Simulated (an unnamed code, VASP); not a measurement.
# BP (BP (F-43m)): VASP beside the unnamed code, part 2 of 2

Aim: how closely do two programs agree when they are given the same cell, functional and k mesh? The cell is taken from a series of runs on this material, whose earlier steps may have relaxed, scaled, displaced or heated it; both programs get it as it stands.

VASP 6.6.1 and the unnamed code.

So far. Step 2 (VASP: single point, r2SCAN): The run ends at a pressure of -0.63 GPa, with forces up to 0.35 eV/Å.

### 4. Side by side

Known differences besides the potentials themselves: VASP keeps PBE cores, the unnamed code makes them for the functional; the cutoff is 500 eV in the unnamed code and 460 eV in VASP. Total energies have different zeros and are not compared.

Both answers:

| quantity | unnamed code | VASP | difference |
| --- | --- | --- | --- |
| gap on the k mesh (eV) | 2.096 | 2.126 | -0.031 |

Forces (eV/Å; atoms numbered as in POSCAR):

| atom | unnamed code x, y, z | VASP x, y, z |
| --- | --- | --- |
| P1 | 0.350, -0.017, -0.017 | 0.349, -0.017, -0.017 |
| B2 | -0.350, 0.017, 0.017 | -0.349, 0.017, 0.017 |

The forces differ by 0.6 meV/Å r.m.s., which is 0.3 % of the r.m.s. force of 0.20 eV/Å (both taken over all components). A gap on the mesh is an upper bound, since the band edges may lie between its points.

### 5. The unnamed code: relaxation, r2SCAN

This run makes the geometry at which the two programs are then compared.

The cell is taken from a series of runs on this material, whose earlier steps may have relaxed, scaled, displaced or heated it; both programs get it as it stands.

File input.yaml:

```yaml
crystal:
  lattice:
    - [0.0, 2.26818541, 2.26818541]
    - [2.26818541, 0.0, 2.26818541]
    - [2.26818541, 2.26818541, 0.0]
  atoms:
    - { symbol: B, position: [0.0, 0.0, 0.0] }
    - { symbol: P, position: [0.75, 0.75, 0.75] }
  supercell: [2, 3, 3]
  defects: [{ vacancy: 28 }]
total_charge: -3
basis:
  ecutwfc: 500
  xc_grid: 2
hamiltonian:
  xc: r2scan
  pseudopotentials: { kind: paw, paw: { folder: soft_1 } }
kpoints:
  mp_grid: { grid: [1, 1, 1], shift: [0.25, 0.25, 0.25] }
scf:
  occupations: { method: fixed }
  max_iter: 80
output:
  forces: true
  charged_corrections: { epsilon: 9.31, static_epsilon: 9.42 }
relax:
  f_tol: 0.02
  max_steps: 80
  random_displacement: { amplitude: 0.05, seed: 4725 }
checkpoint:
  write: "../qm3.relax.run"
  compress: false
  write_wavefunctions: true
  write_every: 100000
```

Started as:

```
dft run input.yaml --threads 4 --pin off --max-ram 7536MiB --backend cpu --events-out ev --progress --plain --runs-dir out
```

Numbers of over 12 decimals in the logs are rounded to 6 here.

Log:

```text
[...]
Crystal: 35 atoms, lattice volume = 420.086 Å³
Basis set: ecut = 500 eV, 10687 PW (Γ), exchange–correlation on 96×144×144 points (8 copies of the dense FFT grid, shifted against one another)
Bands: 107, of which v1, the nominal top of the filled ones, is band 72 counted from 1 (71 counted from 0)
Symmetry: 1 space group operations
k-points: 1
[...]
- { symbol: B, position: [0.491233, 0.332423, 0.341236] }
[...]
- { symbol: P, position: [0.876519, 0.581839, 0.914260] }
    - { symbol: B, position: [0.496251, 0.668011, 0.000676996] }
    - { symbol: P, position: [0.872666, 0.917225, 0.249720] }
    - { symbol: B, position: [0.491951, 0.671419, 0.336227] }
    - { symbol: P, position: [0.870266, 0.917553, 0.584564] }
    - { symbol: B, position: [0.496091, 0.669956, 0.664173] }
    - { symbol: P, position: [0.872505, 0.917500, 0.914725] }
[key lines of the parts left out:]
SCF converged after 2 iterations
Free energy (F): -16309.585445 eV
Fermi energy:    9.972783 eV
```

Wall time 8.5 s (4 threads of AMD EPYC 9B45 (Zen 5), shared host); peak memory 0.85 GiB.

### 6. VASP: single point, r2SCAN

The same cell, functional and mesh now go to VASP, with its own data sets and cutoff.

File INCAR:

```
SYSTEM = B17P18
PREC = Accurate
ENCUT = 460
EDIFF = 1E-06
NELM = 120
ISMEAR = 0
SIGMA = 0.01
LREAL = Auto
ALGO = Normal
METAGGA = R2SCAN
LASPH = .TRUE.
NELECT = 144
NBANDS = 96
LORBIT = 11
LWAVE = .FALSE.
LCHARG = .FALSE.
ISIF = 2
ISYM = 0
GGA_COMPAT = .FALSE.
EFERMI = MIDGAP
LMIXTAU = .TRUE.
```

File POSCAR:

```
B17P18
1.0
    0.0000000000      4.5363708171      4.5363708171
    6.8045562257      0.0000000000      6.8045562257
    6.8045562257      6.8045562257      0.0000000000
B P
17 18
Direct
    0.9953841957      0.0037399941      0.0035620251
    0.9957122112      0.9995480969      0.3394684272
    0.9911436914      0.9997536210      0.6694609243
    0.9920757139      0.3343143071      0.9993340492
    0.0026743845      0.3288819911      0.3383715151
    0.0029400154      0.3330173085      0.6609101095
    0.0044122275      0.6709630060      0.9957942151
    0.0022653571      0.6650153735      0.3284552917
    0.9957364597      0.6688671309      0.6624673014
    0.5007144679      0.0025914254      0.9938647726
    0.5056766945      0.0033067550      0.3311284271
    0.4934890886      0.9971142130      0.6696818057
    0.4907223395      0.3367828002      0.0015884210
    0.4993457527      0.3394543925      0.3307884343
    0.4974642927      0.6689769838      0.9949148043
    0.4919517363      0.6713814022      0.3324830342
    0.5054451218      0.6666857249      0.6689747794
    0.3700189133      0.2550272115      0.2519960073
    0.3655635897      0.2526463068      0.5857775096
    0.3771813569      0.2440115777      0.9206274873
    0.3660722562      0.5831974001      0.2529417706
    0.3739621535      0.5793328572      0.5893196951
    0.3737373042      0.5866015163      0.9199065732
    0.3672842383      0.9218841453      0.2495696183
    0.3660228775      0.9192548775      0.5833421561
    0.3662737388      0.9180390745      0.9209369858
    0.8675827349      0.2532876418      0.2478824399
    0.8674274345      0.2541913745      0.5814626801
    0.8754023117      0.2456625303      0.9150387319
    0.8832096540      0.5841982002      0.2455650956
    0.8811901983      0.5779115301      0.5821467806
    0.8734082066      0.5818947436      0.9227988265
    0.8707244534      0.9223721271      0.2464228297
    0.8788756829      0.9106587990      0.5866824915
    0.8663992999      0.9211139260      0.9168043136
```

File KPOINTS:

```
Points of the shifted mesh
1
Reciprocal
 0.2500000000  0.2500000000  0.2500000000 1
```

Potentials, in the order of the species: B and P (PBE family, release 64).

Started as:

```
mpirun -np 4 vasp_std
```

Log:

```text
[banner, memory and clock lines left out]
running    4 mpi-ranks, on    1 nodes
[...]
[... a notice as in an earlier step ...]

 LDA part: xc-table for (None), standard interpolation
 POSCAR, INCAR and KPOINTS ok, starting setup
[...]
entering main loop
       N       E                     dE             d eps       ncg     rms          rms(c)
DAV:   1     0.370649624856E+03    0.37065E+03   -0.60927E+04   192   0.125E+03
DAV:   2    -0.266926958242E+03   -0.63758E+03   -0.60067E+03   232   0.218E+02
DAV:   3    -0.308469821547E+03   -0.41543E+02   -0.40930E+02   232   0.530E+01
DAV:   4    -0.309293658995E+03   -0.82384E+00   -0.81609E+00   248   0.795E+00
DAV:   5    -0.309313615568E+03   -0.19957E-01   -0.19866E-01   240   0.115E+00BRMIX: very serious problems
 the old and the new charge density differ
 old charge density:   141.00000 new  144.00000
    0.335E+01
DAV:   6    -0.287806000702E+03    0.21508E+02   -0.19707E+01   224   0.123E+01    0.208E+01
DAV:   7    -0.268802806941E+03    0.19003E+02   -0.53714E+00   248   0.702E+00    0.462E+00
DAV:   8    -0.272280905096E+03   -0.34781E+01   -0.73982E+00   216   0.820E+00    0.301E+00
DAV:   9    -0.273778866846E+03   -0.14980E+01   -0.84540E-01   216   0.331E+00    0.261E+00
[...]
DAV:  18    -0.273808878430E+03   -0.82465E-04   -0.39980E-05   208   0.281E-02    0.719E-03
DAV:  19    -0.273808875507E+03    0.29224E-05   -0.17916E-06   152   0.511E-03    0.615E-03
DAV:  20    -0.273808875751E+03   -0.24313E-06   -0.63911E-07   120   0.380E-03
   1 F= -.27380888E+03 E0= -.27380888E+03  d E =0.000000E+00
```

From OUTCAR (step 6):

```text
  Total       21.2546837     41.5890679     42.0664367     -5.2784834      4.8102840     -3.1350483
  in kB       81.0638212    158.6176867    160.4383368    -20.1317528     18.3460742    -11.9568465
  external PRESSURE =     133.3732816 kB  Pullay stress =       0.0000000 kB

 POSITION                                       TOTAL-FORCE (eV/Angst)
 -----------------------------------------------------------------------------------
      0.04969      4.53967      4.54088        -0.345019     -0.437295     -0.283642
      9.11141      6.82685     11.31840         0.180051     -0.766278      0.334332
     11.35826      9.05158     11.29908         0.224264     -0.128074      1.194454
      9.07489     11.30045      6.77528        -0.071496      1.226504     -0.024062
      4.54036      2.31460      2.25003         0.046826     -0.875479      0.342426
      6.76324      4.51054      2.27937        -0.237843      0.367486     -0.710660
     11.34154      6.79595      4.58562         0.760278      0.026985     -0.529974
      6.76013      2.24527      4.53541         1.595384     -0.034376     -0.058185
      9.05914      9.02483      9.06837         0.411605      1.276391      0.224380
      6.78044      9.03424      2.28906         1.711083      0.717427     -1.344283
      2.27568      4.54712      2.31644         0.928726     -0.791590     -0.944994
     11.34181      6.79554      9.02357         0.793082     -1.072893      0.740846
      2.30247      2.23691      4.51776         0.031806      0.703183     -0.554786
      4.56070      4.51609      4.57505         0.771189      0.465455     -1.770361
[...]
-----------------------------------------------------------------------------------
    total drift:                               -0.010258     -0.022641      0.021573

  FREE ENERGIE OF THE ION-ELECTRON SYSTEM (eV)
  ---------------------------------------------------
  free  energy   TOTEN  =      -273.8088757506 eV

  energy  without entropy=     -273.8088757506  energy(sigma->0) =     -273.80887575

[... 3 further parts left out ...]
[key lines of the parts left out:]
E-fermi :   8.9640
```

The cell is charged against a uniform background.

The run ends at a pressure of 13.34 GPa, with forces up to 2.3 eV/Å.

### 7. Differences

What differs besides the data sets and the points named for the pairs above, as far as they apply: fixed occupations in the unnamed code, narrow Gaussian smearing in VASP; the cutoff is 500 eV in the unnamed code and 460 eV in VASP (PREC = Accurate, projectors in real space). Total energies have different zeros and are not compared.

Forces on 9 of the 35 atoms, those with the largest forces and the largest differences (eV/Å; atoms numbered as in POSCAR):

| atom | unnamed code x, y, z | VASP x, y, z |
| --- | --- | --- |
| B10 | 1.701, 0.725, -1.357 | 1.711, 0.717, -1.344 |
| B14 | 0.771, 0.463, -1.765 | 0.771, 0.465, -1.770 |
| B15 | 1.798, 1.316, -0.170 | 1.798, 1.315, -0.175 |
| P19 | -0.788, 1.423, 1.300 | -0.802, 1.396, 1.279 |
| P21 | -0.854, 0.311, 1.544 | -0.851, 0.304, 1.538 |
| P22 | -0.853, -0.176, 0.472 | -0.834, -0.200, 0.493 |
| P23 | -2.134, -0.745, 0.001 | -2.127, -0.744, 0.002 |
| P28 | 0.405, -0.469, -1.571 | 0.378, -0.454, -1.545 |
| P32 | -1.245, -1.182, 0.512 | -1.242, -1.186, 0.512 |

The forces differ by 8.7 meV/Å r.m.s., which is 1.0 % of the r.m.s. force of 0.86 eV/Å (both taken over all components).

### 8. VASP: single point, r2SCAN

A single point gives forces, pressure and levels at one fixed geometry, so differences don't come from the geometry; what else differs is listed under the comparison.

Edit INCAR of step 6 so:

```diff
@@ -5,3 +5,3 @@
 NELM = 120
-ISMEAR = 0
+ISMEAR = -1
 SIGMA = 0.01
@@ -11,3 +11,3 @@
 LASPH = .TRUE.
-NELECT = 144
+NELECT = 140
 NBANDS = 96
@@ -21 +21,2 @@
 LMIXTAU = .TRUE.
+KPAR = 4
```

File POSCAR:

```
B17P18
1.0
    0.0000000000      4.5363708171      4.5363708171
    6.8045562257      0.0000000000      6.8045562257
    6.8045562257      6.8045562257      0.0000000000
B P
17 18
Direct
    0.9980920376      0.0035847166      0.0018682777
    0.9976756025      0.0021543630      0.3351453266
    0.0065180554      0.9971005781      0.6698370811
    0.9983632280      0.3378291691      0.0045234291
    0.0064658910      0.3368219058      0.3301702931
    0.9889645502      0.3489486107      0.6819851272
    0.9968836624      0.6700549289      0.0030686133
    0.9980556738      0.6689026967      0.3365757493
    0.9983096774      0.6714867514      0.6708711902
    0.5018197828      0.0046253304      0.9909818083
    0.4994858200      0.9995036760      0.3325113875
    0.4970469526      0.9929854444      0.6681657080
    0.4986470184      0.3364110344      0.9940763700
    0.4970332696      0.3351906153      0.3260000839
    0.4956604324      0.6691312931      0.0021406267
    0.5017531967      0.6579510596      0.3376926264
    0.4986589499      0.6610522058      0.6694364718
    0.3794954780      0.2500170104      0.2391270403
    0.3376231985      0.2343875811      0.5674059208
    0.3690869851      0.2568486767      0.9151561359
    0.3732400518      0.5828156122      0.2499420608
    0.3690216556      0.5821557846      0.5899134046
    0.3732016912      0.5845215735      0.9175540869
    0.3721711478      0.9174436354      0.2504688083
    0.3794917250      0.9061047929      0.5830114090
    0.3733104829      0.9169109035      0.9157944439
    0.8729705066      0.2501932128      0.2562521134
    0.9655029879      0.2375677752      0.5706467706
    0.8754106300      0.2519157786      0.9229774109
    0.8753203894      0.5846210839      0.2519481598
    0.8754253537      0.5899412190      0.5849263722
    0.8709567438      0.5871682935      0.9202091653
    0.8757036041      0.9172589489      0.2502360871
    0.8730126428      0.9232249263      0.5831900355
    0.8753648462      0.9189164462      0.9176081474
```

File KPOINTS:

```
Points of the shifted mesh
8
Reciprocal
 0.2500000000  0.2500000000  0.2500000000 1
 0.2500000000  0.2500000000  0.7500000000 1
 0.2500000000  0.7500000000  0.2500000000 1
 0.2500000000  0.7500000000  0.7500000000 1
 0.7500000000  0.2500000000  0.2500000000 1
 0.7500000000  0.2500000000  0.7500000000 1
 0.7500000000  0.7500000000  0.2500000000 1
 0.7500000000  0.7500000000  0.7500000000 1
```

Started as:

```
mpirun -np 4 vasp_std
```

Log:

```text
[banner, memory and clock lines left out]
running    4 mpi-ranks, on    1 nodes
[...]
[... a notice as in an earlier step ...]

 LDA part: xc-table for (None), standard interpolation
 POSCAR, INCAR and KPOINTS ok, starting setup
[...]
entering main loop
       N       E                     dE             d eps       ncg     rms          rms(c)
DAV:   1     0.329769262557E+03    0.32977E+03   -0.59130E+04  1536   0.122E+03
DAV:   2    -0.299995128769E+03   -0.62976E+03   -0.59633E+03  1864   0.217E+02
DAV:   3    -0.339703283848E+03   -0.39708E+02   -0.39149E+02  1888   0.520E+01
DAV:   4    -0.340614878481E+03   -0.91159E+00   -0.90567E+00  1968   0.832E+00
DAV:   5    -0.340635887264E+03   -0.21009E-01   -0.20971E-01  1904   0.124E+00BRMIX: very serious problems
 the old and the new charge density differ
 old charge density:   141.00000 new  140.00000
BRMIX: very serious problems
 the old and the new charge density differ
 old charge density:   141.00000 new  140.00000
BRMIX: very serious problems
 the old and the new charge density differ
 old charge density:   141.00000 new  140.00000
BRMIX: very serious problems
 the old and the new charge density differ
 old charge density:   141.00000 new  140.00000
    0.334E+01
DAV:   6    -0.321523146729E+03    0.19113E+02   -0.19495E+01  1720   0.115E+01    0.200E+01
DAV:   7    -0.303671179582E+03    0.17852E+02   -0.46575E+00  1896   0.622E+00    0.458E+00
DAV:   8    -0.306395958324E+03   -0.27248E+01   -0.63403E+00  1672   0.754E+00    0.214E+00
DAV:   9    -0.307990487586E+03   -0.15945E+01   -0.97427E-01  1712   0.352E+00    0.134E+00
[...]
DAV:  17    -0.307995648247E+03    0.66714E-04   -0.17306E-05  1872   0.175E-02    0.608E-03
DAV:  18    -0.307995651719E+03   -0.34719E-05   -0.71329E-06  1696   0.119E-02    0.406E-03
DAV:  19    -0.307995652235E+03   -0.51535E-06   -0.25421E-06  1152   0.732E-03
   1 F= -.30799565E+03 E0= -.30799565E+03  d E =-.357753E-09
```

From OUTCAR (step 8):

```text
  Total       -3.0730061    -14.4336339    -14.4225642     -0.0674669     -1.3086058     -0.0623605
  in kB      -11.7202222    -55.0488321    -55.0066130     -0.2573138     -4.9909276     -0.2378385
  external PRESSURE =     -40.5918891 kB  Pullay stress =       0.0000000 kB

 POSITION                                       TOTAL-FORCE (eV/Angst)
 -----------------------------------------------------------------------------------
      0.03711      4.54043      4.55211        -0.295344     -0.051073     -0.002826
      2.29517      6.80634      4.54049        -0.192125     -0.002860     -0.003851
     11.34277      4.58751      6.81440        -0.086123      0.000199      0.033921
      2.32956      4.55973      6.82772        -0.064075     -0.112846     -0.113334
      4.53859      2.27599      2.32126        -0.088127      0.033816      0.003037
      7.01505      9.12692      6.86075        -0.663100     -0.166043     -0.166477
      4.58031      4.54311      9.08166        -0.191308     -0.002867     -0.004365
      6.84183      6.81780      9.07914        -0.293186     -0.000040     -0.053895
      9.13415      9.09368      9.09787        -0.063323     -0.112451     -0.110814
      6.77466      9.01963      2.30791         0.231166      0.119150     -0.105549
      9.06377      4.52845      9.06703        -0.190516     -0.017636     -0.015357
     11.30340      6.80136      9.01161        -0.076039      0.035052      0.086933
      9.05338      9.02630      4.55118        -0.329508      0.041356      0.368973
      4.49911      4.47301      4.53555        -0.076631      0.085203      0.031582
[...]
-----------------------------------------------------------------------------------
    total drift:                               -0.014601      0.007943     -0.003981

  FREE ENERGIE OF THE ION-ELECTRON SYSTEM (eV)
  ---------------------------------------------------
  free  energy   TOTEN  =      -307.9956522347 eV

  energy  without entropy=     -307.9956522343  energy(sigma->0) =     -307.99565223

[... 1 part as in an earlier step ...]

[... 2 further parts left out ...]
[key lines of the parts left out:]
E-fermi :   7.0670
```

The run ends at a pressure of -4.06 GPa, with forces up to 0.70 eV/Å.

### 9. The unnamed code: single point, r2SCAN

The same cell, functional, mesh and smearing now go to the unnamed code.

The cell is taken from a series of runs on this material, whose earlier steps may have relaxed, scaled, displaced or heated it; both programs get it as it stands.

File input.yaml:

```yaml
crystal:
  checkpoint: "../qp1.relax.run"
  host: checkpoint
total_charge: 1
basis:
  ecutwfc: 500
  xc_grid: 2
hamiltonian:
  xc: r2scan
  pseudopotentials: { kind: paw, paw: { folder: soft_1 } }
kpoints:
  mp_grid: { grid: [2, 2, 2], shift: [0.5, 0.5, 0.5] }
scf:
  occupations: { method: fermi_dirac, width: 0.01 }
  max_iter: 80
output:
  forces: true
  eigenvalues: true
  charged_corrections:
    epsilon: 9.31
    static_epsilon: 9.42
    defect_position: [0.5, 0.333333, 0.666667]
  eigenstates: { localisation: true }
  populations: true
  band_densities: [{ bands: [v1, v1] }, { bands: [c1, c1] }]
  write_density: true
  write_potential: true
  volumetric_format: npy
checkpoint:
  read: "../qp1.relax.run"
  write: "../qp1.point.run"
  compress: false
  write_wavefunctions: false
  write_every: 100000
```

Started as:

```
dft run input.yaml --threads 4 --pin off --max-ram 7536MiB --backend cpu --events-out ev --progress --plain --runs-dir out
```

Log:

```text
crystal.checkpoint: the structure is that of <dir>, a `relax` run, at its step 13: its result, under r2scan at a charge of 1 e; 35 atoms read, 0 with a starting moment; crystal.structure_sha256 for this input is
[...]
Crystal: 35 atoms, lattice volume = 420.086 Å³
Basis set: ecut = 500 eV, 10687 PW (Γ), exchange–correlation on 96×144×144 points (8 copies of the dense FFT grid, shifted against one another)
[...]
6      B      3.6079
     7      P      4.2600
[...]
31      B      3.5859
    32      P      4.2545
    33      B      3.6340
    34      P      4.2667
  spilling = 0.008743 (of n_electrons = 140.000000)
--- Band densities, each state counted as filled ---
  window                                       electrons  max residual (eV)  cut levels
  bands: [v1, v1]                               2.000000             3.5e-9           0
  bands: [c1, c1]                               2.000000             2.8e-4           0
[key lines of the parts left out:]
SCF converged after 7 iterations
Free energy (F): -16349.369801 eV
Fermi energy:    8.833006 eV
```

It took 5.5 s on 4 threads of AMD EPYC 9B45 (Zen 5), shared host; peak memory 1.5 GiB.

### 10. Comparison

Compared:

| quantity | unnamed code | VASP | difference |
| --- | --- | --- | --- |
| gap on the k mesh (eV) | 0.411 | 0.411 | 0.000 |

Forces on 10 of the 35 atoms, those with the largest forces and the largest differences (eV/Å; atoms numbered as in POSCAR):

| atom | unnamed code x, y, z | VASP x, y, z |
| --- | --- | --- |
| B6 | -0.652, -0.166, -0.166 | -0.663, -0.166, -0.166 |
| B13 | -0.331, 0.042, 0.371 | -0.330, 0.041, 0.369 |
| B17 | -0.330, 0.371, 0.041 | -0.329, 0.369, 0.040 |
| P18 | 0.179, 0.248, -0.091 | 0.188, 0.247, -0.093 |
| P19 | 0.085, -0.023, -0.022 | 0.080, -0.053, -0.062 |
| P22 | -0.040, 0.214, -0.005 | -0.011, 0.195, 0.017 |
| P25 | 0.178, -0.086, 0.250 | 0.186, -0.084, 0.246 |
| P28 | 0.244, -0.091, -0.085 | 0.235, -0.059, -0.052 |
| P29 | 0.375, -0.082, -0.305 | 0.372, -0.094, -0.299 |
| P31 | 0.376, -0.307, -0.082 | 0.365, -0.299, -0.091 |

The forces differ by 9.4 meV/Å r.m.s., which is 5.6 % of the r.m.s. force of 0.17 eV/Å (both taken over all components). A gap on the mesh is an upper bound, since the band edges may lie between its points.

### 11. What came out

```json
{"r.m.s. force difference (single point, r2SCAN)": "9.4 meV/Å"}
```

The r.m.s. force difference is 9.4 meV/Å (single point, r2SCAN), within the 12 meV/Å picked in this series as the mark of a large difference. 2 further runs of this series are not shown here. How closely two codes agree says nothing of how well the functional describes the real material.

[Lines on the potential files, build, host, timing and source positions are cut from VASP's logs without a mark.]

[Logs are printed without paths, hosts, clocks, repeated set-up lines and the standing remarks that a program may print on its own settings, such as how far it seeks lower states.]

[Hosts, paths, dates, database ids (printed as entryN), source tags and the programs' standing remarks are cut or masked in the printed files.]
